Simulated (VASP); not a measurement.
# Li2S: Li into a neighbouring Li vacancy, part 2 of 5

Aim: the barrier for one hop in Li2S: Li into a neighbouring Li vacancy. The start is a cell from a database of measured crystal structures.

VASP 6.6.1; PBEsol; plane waves and PAW (S, Li).

So far. Step 2 (Relax the host): The run ended after 3 ionic steps, 0.001 eV below its first step, once forces and stress met EDIFFG = -0.02.

The database entry behind the starting cell measured cold, so it need not match the best structure at ambient conditions.

### 3. Relax the start

System of this step: Li23S12. The cell holds 35 atoms: 12 S and 23 Li. Cell: a = 8.022 Å, b = 8.022 Å, c = 12.032 Å, α = 60.0°, β = 60.0°, γ = 60.0°. It derives from Li2S. Nearest the centre at fractional (0.250, 0.250, 0.333): Li25 at 1.41 Å, S5 at 2.00 Å, S8 at 2.03 Å, Li18 at 3.16 Å, Li28 at 3.16 Å, Li15 at 3.17 Å, Li31 at 3.17 Å, Li30 at 3.18 Å. The cell carries charge −1.

A path needs two true minima; the start is relaxed with symmetry off.

This cell carries charge -1, set by NELECT and balanced by a uniform background.

File INCAR:

```
SYSTEM = Li23S12
PREC = Normal
ENCUT = 280
EDIFF = 1E-05
NELM = 120
ISMEAR = 0
SIGMA = 0.05
LREAL = Auto
ALGO = Fast
GGA = PS
NELECT = 96
NBANDS = 72
LORBIT = 11
LWAVE = .FALSE.
LCHARG = .FALSE.
NCORE = 6
IBRION = 2
NSW = 60
ISIF = 2
EDIFFG = -0.05
POTIM = 0.4
MAXMIX = 40
ISYM = 0
```

File POSCAR:

```
Li23S12
1.0
    0.0000000000      5.6721369164      5.6721369164
    5.6721369164      0.0000000000      5.6721369164
    8.5082053746      8.5082053746      0.0000000000
S Li
12 23
Direct
    0.0014218116     -0.0002566879      0.0009834803
    0.0046805775     -0.0031066572      0.3323411429
    0.0026139068     -0.0013284216      0.6662900802
    0.0004954089      0.5014323054     -0.0002634613
    0.0001611823      0.4981388611      0.3328429306
   -0.0015013404      0.5004701356      0.6677609340
    0.5009394315     -0.0009107221     -0.0012308623
    0.5045421877     -0.0009924697      0.3333471277
    0.5011413285     -0.0017575763      0.6614653305
    0.5015041163      0.4992621626     -0.0005005396
    0.4936400257      0.5050285361      0.3349593201
    0.4987077088      0.5036302579      0.6690483808
    0.3732958732      0.3772946088      0.5805953337
    0.3714394498      0.3761514875      0.9161552647
    0.3732881621      0.8763653372      0.2489204241
    0.3740018075      0.8742130041      0.5840824465
    0.3760900075      0.8750413062      0.9180348362
    0.8768484083      0.3713835102      0.2504876023
    0.8731726802      0.3800517385      0.5820321259
    0.8722804167      0.3766127713      0.9155443232
    0.8736539481      0.8728828487      0.2515386109
    0.8764812900      0.8718729471      0.5828149644
    0.8730170199      0.8711693427      0.9197740347
    0.1261860292      0.1227648888      0.0854213905
    0.1282025054      0.1226911490      0.4162999416
    0.1201994864      0.1245756106      0.7523888535
    0.1257748516      0.6269589464      0.0817687698
    0.1196763535      0.6261094919      0.4163821727
    0.1235115532      0.6242309436      0.7525902024
    0.6266131957      0.1250384017      0.0833052668
    0.6237401840      0.1259254506      0.4181094576
    0.6233493639      0.1187141060      0.7535821291
    0.6227897333      0.6221844749      0.0848844169
    0.6247855309      0.6282554564      0.4152786981
    0.6285499653      0.6257476870      0.7492063162
```

File KPOINTS:

```
Automatic mesh
0
Gamma
2 2 1
0 0 0
```

PAW data sets: S and Li (PBE family, release 64).

Started as:

```sh
$ mpirun -np 6 vasp_std
```

Log:

```text
[banner, memory and clock lines left out]
running    6 mpi-ranks, on    1 nodes
 distrk:  each k-point on    6 cores,    1 groups
 distr:  one band on    6 cores,    1 groups

 POSCAR found type information on POSCAR S Li
 POSCAR found :  2 types and      35 ions
 [... a notice as in an earlier step ...]

 [... a notice as in an earlier step ...]

 LDA part: xc-table for (Slater+PW92), standard interpolation
|                                                                             |
|           W    W    AA    RRRRR   N    N  II  N    N   GGGG   !!!           |
|           W    W   A  A   R    R  NN   N  II  NN   N  G    G  !!!           |
|           W    W  A    A  R    R  N N  N  II  N N  N  G       !!!           |
|           W WW W  AAAAAA  RRRRR   N  N N  II  N  N N  G  GGG   !            |
|           WW  WW  A    A  R   R   N   NN  II  N   NN  G    G                |
|           W    W  A    A  R    R  N    N  II  N    N   GGGG   !!!           |
|                                                                             |
|     Your reciprocal lattice and k-lattice belong to different lattice       |
|     classes:                                                                |
|                                                                             |
|        The reciprocal lattice is body-centered orthorhombic,                |
|        whereas your k-lattice is base-centered monoclinic.                  |
|                                                                             |
|     Results are often still useful ...                                      |
|                                                                             |

 POSCAR, INCAR and KPOINTS ok, starting setup
 FFT: planning ... GRIDC
 FFT: planning ... GRID_SOFT
 FFT: planning ... GRID
 WAVECAR not read
 entering main loop
       N       E                     dE             d eps       ncg     rms          rms(c)
DAV:   1     0.273793403630E+03    0.27379E+03   -0.25077E+04   576   0.658E+02
DAV:   2    -0.108563667779E+03   -0.38236E+03   -0.36416E+03   720   0.145E+02
DAV:   3    -0.144237499029E+03   -0.35674E+02   -0.35495E+02   736   0.491E+01
DAV:   4    -0.144978050939E+03   -0.74055E+00   -0.73953E+00   736   0.835E+00
DAV:   5    -0.144995520072E+03   -0.17469E-01   -0.17464E-01   720   0.126E+00BRMIX: very serious problems
 the old and the new charge density differ
 old charge density:    95.00000 new   96.00001
    0.126E+01
RMM:   6    -0.141247071237E+03    0.37484E+01   -0.72844E+00   576   0.518E+00    0.886E+00
RMM:   7    -0.141034074399E+03    0.21300E+00   -0.44932E+00   576   0.414E+00    0.523E+00
RMM:   8    -0.141050804995E+03   -0.16731E-01   -0.82749E-01   576   0.200E+00    0.204E+00
RMM:   9    -0.141008732751E+03    0.42072E-01   -0.11644E-01   576   0.805E-01    0.455E-01
RMM:  10    -0.141025801241E+03   -0.17068E-01   -0.11123E-01   576   0.689E-01    0.136E+00
RMM:  11    -0.141013414033E+03    0.12387E-01   -0.22520E-02   576   0.344E-01    0.389E-01
RMM:  12    -0.141013058089E+03    0.35594E-03   -0.51736E-03   576   0.180E-01    0.189E-01
RMM:  13    -0.141012978444E+03    0.79645E-04   -0.13453E-03   576   0.918E-02    0.120E-01
RMM:  14    -0.141012977848E+03    0.59607E-06   -0.57604E-04   576   0.567E-02    0.203E-02
RMM:  15    -0.141012986855E+03   -0.90077E-05   -0.93648E-05   529   0.259E-02
   1 F= -.14101299E+03 E0= -.14101299E+03  d E =-.141013E+03
 curvature:   0.00 expect dE= 0.000E+00 dE for cont linesearch  0.000E+00
 trial: gam= 0.00000 g(F)=  0.136E+00 g(S)=  0.000E+00 ort = 0.000E+00 (trialstep = 0.100E+01)
 search vector abs. value=  0.136E+00
 bond charge predicted
       N       E                     dE             d eps       ncg     rms          rms(c)
DAV:   1    -0.141124363404E+03   -0.11139E+00   -0.23346E+00   704   0.378E+00    0.105E+00
RMM:   2    -0.141137625656E+03   -0.13262E-01   -0.13877E-01   576   0.115E+00    0.709E-01
RMM:   3    -0.141142176337E+03   -0.45507E-02   -0.26776E-02   576   0.504E-01    0.127E+00
RMM:   4    -0.141134583746E+03    0.75926E-02   -0.17153E-02   576   0.316E-01    0.521E-01
RMM:   5    -0.141137206509E+03   -0.26228E-02   -0.30829E-02   576   0.362E-01    0.462E-01
RMM:   6    -0.141134369167E+03    0.28373E-02   -0.71923E-03   576   0.197E-01    0.119E-01
RMM:   7    -0.141134414992E+03   -0.45824E-04   -0.25829E-03   576   0.112E-01    0.119E-01
RMM:   8    -0.141134359282E+03    0.55709E-04   -0.27919E-04   576   0.456E-02    0.160E-02
RMM:   9    -0.141134366092E+03   -0.68094E-05   -0.73385E-05   528   0.196E-02
   2 F= -.14113437E+03 E0= -.14113437E+03  d E =-.121379E+00
[...]
3 F= -.14131666E+03 E0= -.14131666E+03  d E =-.303675E+00
[...]
4 F= -.14132382E+03 E0= -.14132382E+03  d E =-.310829E+00
[...]
5 F= -.14136034E+03 E0= -.14136034E+03  d E =-.365212E-01
[...]
6 F= -.14140026E+03 E0= -.14140026E+03  d E =-.764390E-01
[...]
7 F= -.14141102E+03 E0= -.14141102E+03  d E =-.107601E-01
[...]
8 F= -.14141578E+03 E0= -.14141578E+03  d E =-.155256E-01
 curvature:  -3.81 expect dE=-0.640E-02 dE for cont linesearch -0.763E-05
 trial: gam= 0.33296 g(F)=  0.168E-02 g(S)=  0.000E+00 ort =-0.117E-03 (trialstep = 0.327E+01)
 search vector abs. value=  0.235E-02
 bond charge predicted
       N       E                     dE             d eps       ncg     rms          rms(c)
DAV:   1    -0.141418127171E+03   -0.23453E-02   -0.31270E-01   640   0.143E+00    0.392E-01
RMM:   2    -0.141422897858E+03   -0.47707E-02   -0.34014E-02   576   0.495E-01    0.566E-01
RMM:   3    -0.141419913684E+03    0.29842E-02   -0.16421E-02   576   0.305E-01    0.259E-01
RMM:   4    -0.141420071782E+03   -0.15810E-03   -0.33503E-03   576   0.153E-01    0.269E-01
RMM:   5    -0.141419827875E+03    0.24391E-03   -0.57602E-04   576   0.720E-02    0.249E-01
RMM:   6    -0.141420050076E+03   -0.22220E-03   -0.36273E-03   656   0.114E-01    0.147E-01
RMM:   7    -0.141419663712E+03    0.38636E-03   -0.70172E-04   576   0.575E-02    0.856E-02
RMM:   8    -0.141419617125E+03    0.46587E-04   -0.77327E-04   576   0.560E-02    0.252E-02
RMM:   9    -0.141419617291E+03   -0.16549E-06   -0.64231E-05   528   0.266E-02
   9 F= -.14141962E+03 E0= -.14141962E+03  d E =-.383660E-02
 trial-energy change:   -0.003837  1 .order   -0.003837   -0.005360   -0.002314
 step:   5.7575(harm=  5.7575)  dis= 0.01315  next Energy=  -141.420497 (dE=-0.472E-02)
 reached required accuracy - stopping structural energy minimisation
```

Run time: 31 s. Hardware: 6 MPI ranks of Intel Xeon 6975P-C (Granite Rapids), shared host; peak memory 0.74 GiB.

From OUTCAR (step 3):

```text
NELECT = 96

 ion  position               nearest neighbor table
   1  0.001  1.000  0.001-  27 2.44  26 2.44  24 2.45  17 2.45  30 2.45  21 2.46  20 2.47  23 2.48

 Found      4 irreducible k-points:

   k-points           NKPTS =      4   k-points in BZ     NKDIM =      4   number of bands    NBANDS=     72

   dimension x,y,z NGX =    36 NGY =   36 NGZ =   50
   dimension x,y,z NGXF=    72 NGYF=   72 NGZF=  100

   ENCUT  =  280.0 eV  20.58 Ry    4.54 a.u.  10.94 10.94 16.42*2*pi/ulx,y,z

 E-fermi :   1.4913

 k-point     1 :       0.0000    0.0000    0.0000
  band No.  band energies     occupation
    ...
     44       0.9304      2.00000
     45       0.9362      2.00000
     46       1.2142      2.00000
     47       1.2650      2.00000
     48       1.2668      2.00000
     49       4.4331      0.00000
     50       5.1585      0.00000
     51       5.1762      0.00000
     52       5.3192      0.00000
     53       5.3622      0.00000
    ...

 k-point     2 :       0.5000    0.0000    0.0000
  band No.  band energies     occupation
    ...
     44       0.6408      2.00000
     45       0.8913      2.00000
     46       0.8972      2.00000
     47       1.0141      2.00000
     48       1.0732      2.00000
     49       5.6471      0.00000
     50       5.7282      0.00000
     51       5.9585      0.00000
     52       6.0729      0.00000
     53       6.2957      0.00000
    ...

  Total        5.1053123      5.1033106      4.0204899      0.7881222      0.0438730      0.0436294
  in kB       14.9407200     14.9348621     11.7659822      2.3064431      0.1283944      0.1276817
  external PRESSURE =      13.8805214 kB  Pullay stress =       0.0000000 kB

  energy-cutoff  :      280.00
  volume of cell :      547.47
      direct lattice vectors                 reciprocal lattice vectors
     0.000000000  5.672136916  5.672136916    -0.088150199  0.088150199  0.088150199
     5.672136916  0.000000000  5.672136916     0.088150199 -0.088150199  0.088150199
     8.508205375  8.508205375  0.000000000     0.058766800  0.058766800 -0.058766800

 POSITION                                       TOTAL-FORCE (eV/Angst)
 -----------------------------------------------------------------------------------
      5.67949      5.68088     11.33524         0.004105     -0.000661      0.001958
      2.82808      2.82992      0.00735        -0.003129     -0.008360      0.007973
     11.34416      5.67371      5.67091         0.007681      0.001673     -0.012146
      2.84293      5.68020      8.49607         0.007325      0.006209     -0.019421
      5.72523      8.47427      8.45239         0.009153     -0.009631     -0.008032
      8.48784      5.66417      2.84970        -0.006837     -0.006408      0.016314
      5.67755      2.84264      8.49551         0.011234      0.011413     -0.016366
      8.47279      5.72490      8.45431        -0.000263      0.003345     -0.013095
      5.66553      8.48499      2.85339        -0.005984      0.000389      0.008510
     11.27729     11.27837      5.73972        -0.012915     -0.018131      0.015276
      5.72286      5.72121      5.70791        -0.002208      0.009150      0.024857
      8.51998      8.51698      5.64738        -0.001817      0.004570     -0.011751
      7.08233      7.07836      4.28403         0.001956      0.006379     -0.010219
      9.93237      9.93635      4.25796         0.001257     -0.008562     -0.000959
      7.10004      4.30478      7.08376        -0.016662     -0.005604      0.003789
      9.89921      7.08389      7.09668         0.020083     -0.004735     -0.017615
     12.74718      9.92466      7.09063        -0.008370     -0.011167      0.002866
      4.30361      7.09871      7.08208        -0.000853     -0.012651      0.004127
      7.08153      9.89886      7.09092         0.005194      0.018692     -0.004960
      9.92441     12.74731      7.09059        -0.008473     -0.004434      0.002662
      7.09973      7.09864      9.87769        -0.009159      0.000615     -0.003439
      9.89411      9.89232      9.96198        -0.013783     -0.009464      0.022617
     12.79352     12.79384      9.89200         0.018872      0.020619     -0.013675
      1.42693      1.42809      1.40192        -0.006901     -0.007852      0.008349
      4.24421      4.24175      1.58794        -0.001559      0.011509     -0.008561
      7.09067      7.08896      1.41517        -0.003438      0.000589     -0.011097
      4.25934      1.59272      4.24087        -0.012276      0.000527      0.022658
      6.91144      4.24468      4.26527         0.013445      0.000495     -0.010159
      9.93226      7.09277      4.23959         0.015789     -0.009201      0.002074
      1.59193      4.26135      4.24548        -0.001819     -0.013009      0.013989
      4.24259      6.91307      4.26437         0.011765      0.007618     -0.000176
      7.09472      9.93112      4.24341        -0.015494      0.015102     -0.006984
      4.25897      4.25817      6.90012        -0.007799     -0.006337      0.004486
      7.09497      7.09371      7.07882         0.007665      0.012398     -0.012311
      9.90738      9.90556      7.10684         0.004215      0.004916      0.018462
 -----------------------------------------------------------------------------------
    total drift:                                0.000507      0.004420      0.011577

  FREE ENERGIE OF THE ION-ELECTRON SYSTEM (eV)
  ---------------------------------------------------
  free  energy   TOTEN  =      -141.4196172906 eV

  energy  without entropy=     -141.4196172906  energy(sigma->0) =     -141.41961729

 total charge
# of ion       s       p       d       tot
------------------------------------------
    1        1.298   2.485   0.000   3.784
    2        1.298   2.486   0.000   3.784
    3        1.298   2.487   0.000   3.785
    4        1.298   2.486   0.000   3.784
    5        1.298   2.509   0.000   3.807
    6        1.298   2.490   0.000   3.788
    7        1.298   2.486   0.000   3.784
    8        1.298   2.509   0.000   3.807
    9        1.298   2.490   0.000   3.788
   10        1.299   2.503   0.000   3.802
   11        1.298   2.510   0.000   3.809
   12        1.298   2.499   0.000   3.797
   13        0.101   0.191   0.000   0.292
   14        0.101   0.189   0.000   0.290
   15        0.101   0.191   0.000   0.292
   16        0.100   0.188   0.000   0.287
   17        0.099   0.186   0.000   0.284
   18        0.101   0.191   0.000   0.292
   19        0.100   0.187   0.000   0.287
   20        0.099   0.186   0.000   0.285
   21        0.101   0.190   0.000   0.291
   22        0.096   0.178   0.000   0.274
   23        0.096   0.178   0.000   0.274
   24        0.099   0.186   0.000   0.285
   25        0.096   0.176   0.000   0.271
   26        0.097   0.182   0.000   0.279
   27        0.093   0.170   0.000   0.264
   28        0.096   0.177   0.000   0.273
   29        0.098   0.183   0.000   0.280
   30        0.093   0.170   0.000   0.264
   31        0.096   0.177   0.000   0.273
   32        0.098   0.183   0.000   0.280
   33        0.094   0.172   0.000   0.266
   34        0.112   0.217   0.000   0.329
   35        0.103   0.195   0.000   0.298
--------------------------------------------------
tot         17.846  34.185   0.000  52.031

[... 1 part as in an earlier step ...]

[... 4 further parts left out ...]
```

Step by step:

```
step  energy less that of the first step (eV)  largest force (eV/Å)
   1                                   0.0000                0.5593
   2                                  -0.1214                0.4427
   3                                  -0.3037                0.2486
   4                                  -0.3108                0.2320
   5                                  -0.3473                0.1763
   6                                  -0.3873                0.1085
   7                                  -0.3980                0.0784
   8                                  -0.4028                0.0903
   9                                  -0.4066                0.0311
```

The atoms that moved most (Å):

```
atom      dx      dy      dz  length
Li28  -0.183   0.023   0.035   0.187
Li27   0.007   0.184  -0.029   0.186
Li31  -0.029  -0.182   0.012   0.185
Li30   0.174  -0.002  -0.018   0.175
Li25   0.006  -0.027   0.165   0.167
Li33   0.008   0.003  -0.162   0.162
 S10  -0.059  -0.070   0.063   0.111
  S5   0.068  -0.031  -0.046   0.088
```

Final coordinates:

```cif
data_structure
_symmetry_space_group_name_H-M 'P 1'
_symmetry_Int_Tables_number 1
_cell_length_a 8.0216
_cell_length_b 8.0216
_cell_length_c 12.0324
_cell_angle_alpha 60.000
_cell_angle_beta 60.000
_cell_angle_gamma 60.000
_cell_volume 547.47
loop_
_atom_site_label
_atom_site_type_symbol
_atom_site_fract_x
_atom_site_fract_y
_atom_site_fract_z
_atom_site_occupancy
S1 S 0.99933 0.99908 0.00148 1
S2 S 0.00081 0.00049 0.33207 1
S3 S 0.00004 0.99974 0.66682 1
S4 S 0.99904 0.49882 0.00159 1
S5 S 0.98741 0.50275 0.33774 1
S6 S 0.00229 0.50011 0.66420 1
S7 S 0.49898 0.99878 0.00145 1
S8 S 0.50302 0.98748 0.33752 1
S9 S 0.50006 0.00299 0.66390 1
S10 S 0.50605 0.50586 0.98822 1
S11 S 0.50301 0.50330 0.33710 1
S12 S 0.49755 0.49808 0.66933 1
Li13 Li 0.37729 0.37799 0.58042 1
Li14 Li 0.37569 0.37499 0.91739 1
Li15 Li 0.37803 0.87084 0.25393 1
Li16 Li 0.37740 0.87375 0.58099 1
Li17 Li 0.37623 0.87385 0.91566 1
Li18 Li 0.87067 0.37790 0.25389 1
Li19 Li 0.87341 0.37672 0.58117 1
Li20 Li 0.87388 0.37620 0.91565 1
Li21 Li 0.87062 0.87082 0.25391 1
Li22 Li 0.87799 0.87831 0.57735 1
Li23 Li 0.87201 0.87195 0.92237 1
Li24 Li 0.12368 0.12348 0.08539 1
Li25 Li 0.13976 0.14019 0.40537 1
Li26 Li 0.12460 0.12490 0.75013 1
Li27 Li 0.13877 0.60890 0.09468 1
Li28 Li 0.14091 0.61106 0.40495 1
Li29 Li 0.12342 0.62402 0.75136 1
Li30 Li 0.60955 0.13893 0.09448 1
Li31 Li 0.61131 0.14050 0.40498 1
Li32 Li 0.62409 0.12403 0.75118 1
Li33 Li 0.60818 0.60832 0.09503 1
Li34 Li 0.62389 0.62411 0.41782 1
Li35 Li 0.62631 0.62663 0.74670 1
```

A gap read on the k-mesh alone can miss the band edges.

This step gave:

```yaml
electronic_cycles: 91
electrons: 96
free_energy_toten: -141.4196 eV
fermi_energy: 1.491 eV
gap_on_the_k_mesh: 3.166 eV
least_direct_gap_on_the_k_mesh: 3.166 eV
```

The run ended after 9 ionic steps, 0.407 eV below its first step, once the forces on the free atoms met EDIFFG = -0.05.

[end of part 2 of 5]

[Lines on the potential files, build, host, timing and source positions are cut from VASP's logs without a mark.]

[Logs are printed without paths, hosts, clocks, repeated set-up lines and the standing remarks that a program may print on its own settings, such as how far it seeks lower states.]

[Hosts, paths, dates, database ids (printed as entryN), source tags and the programs' standing remarks are cut or masked in the printed files.]

[Runs that stopped without an error message from VASP are left out.]
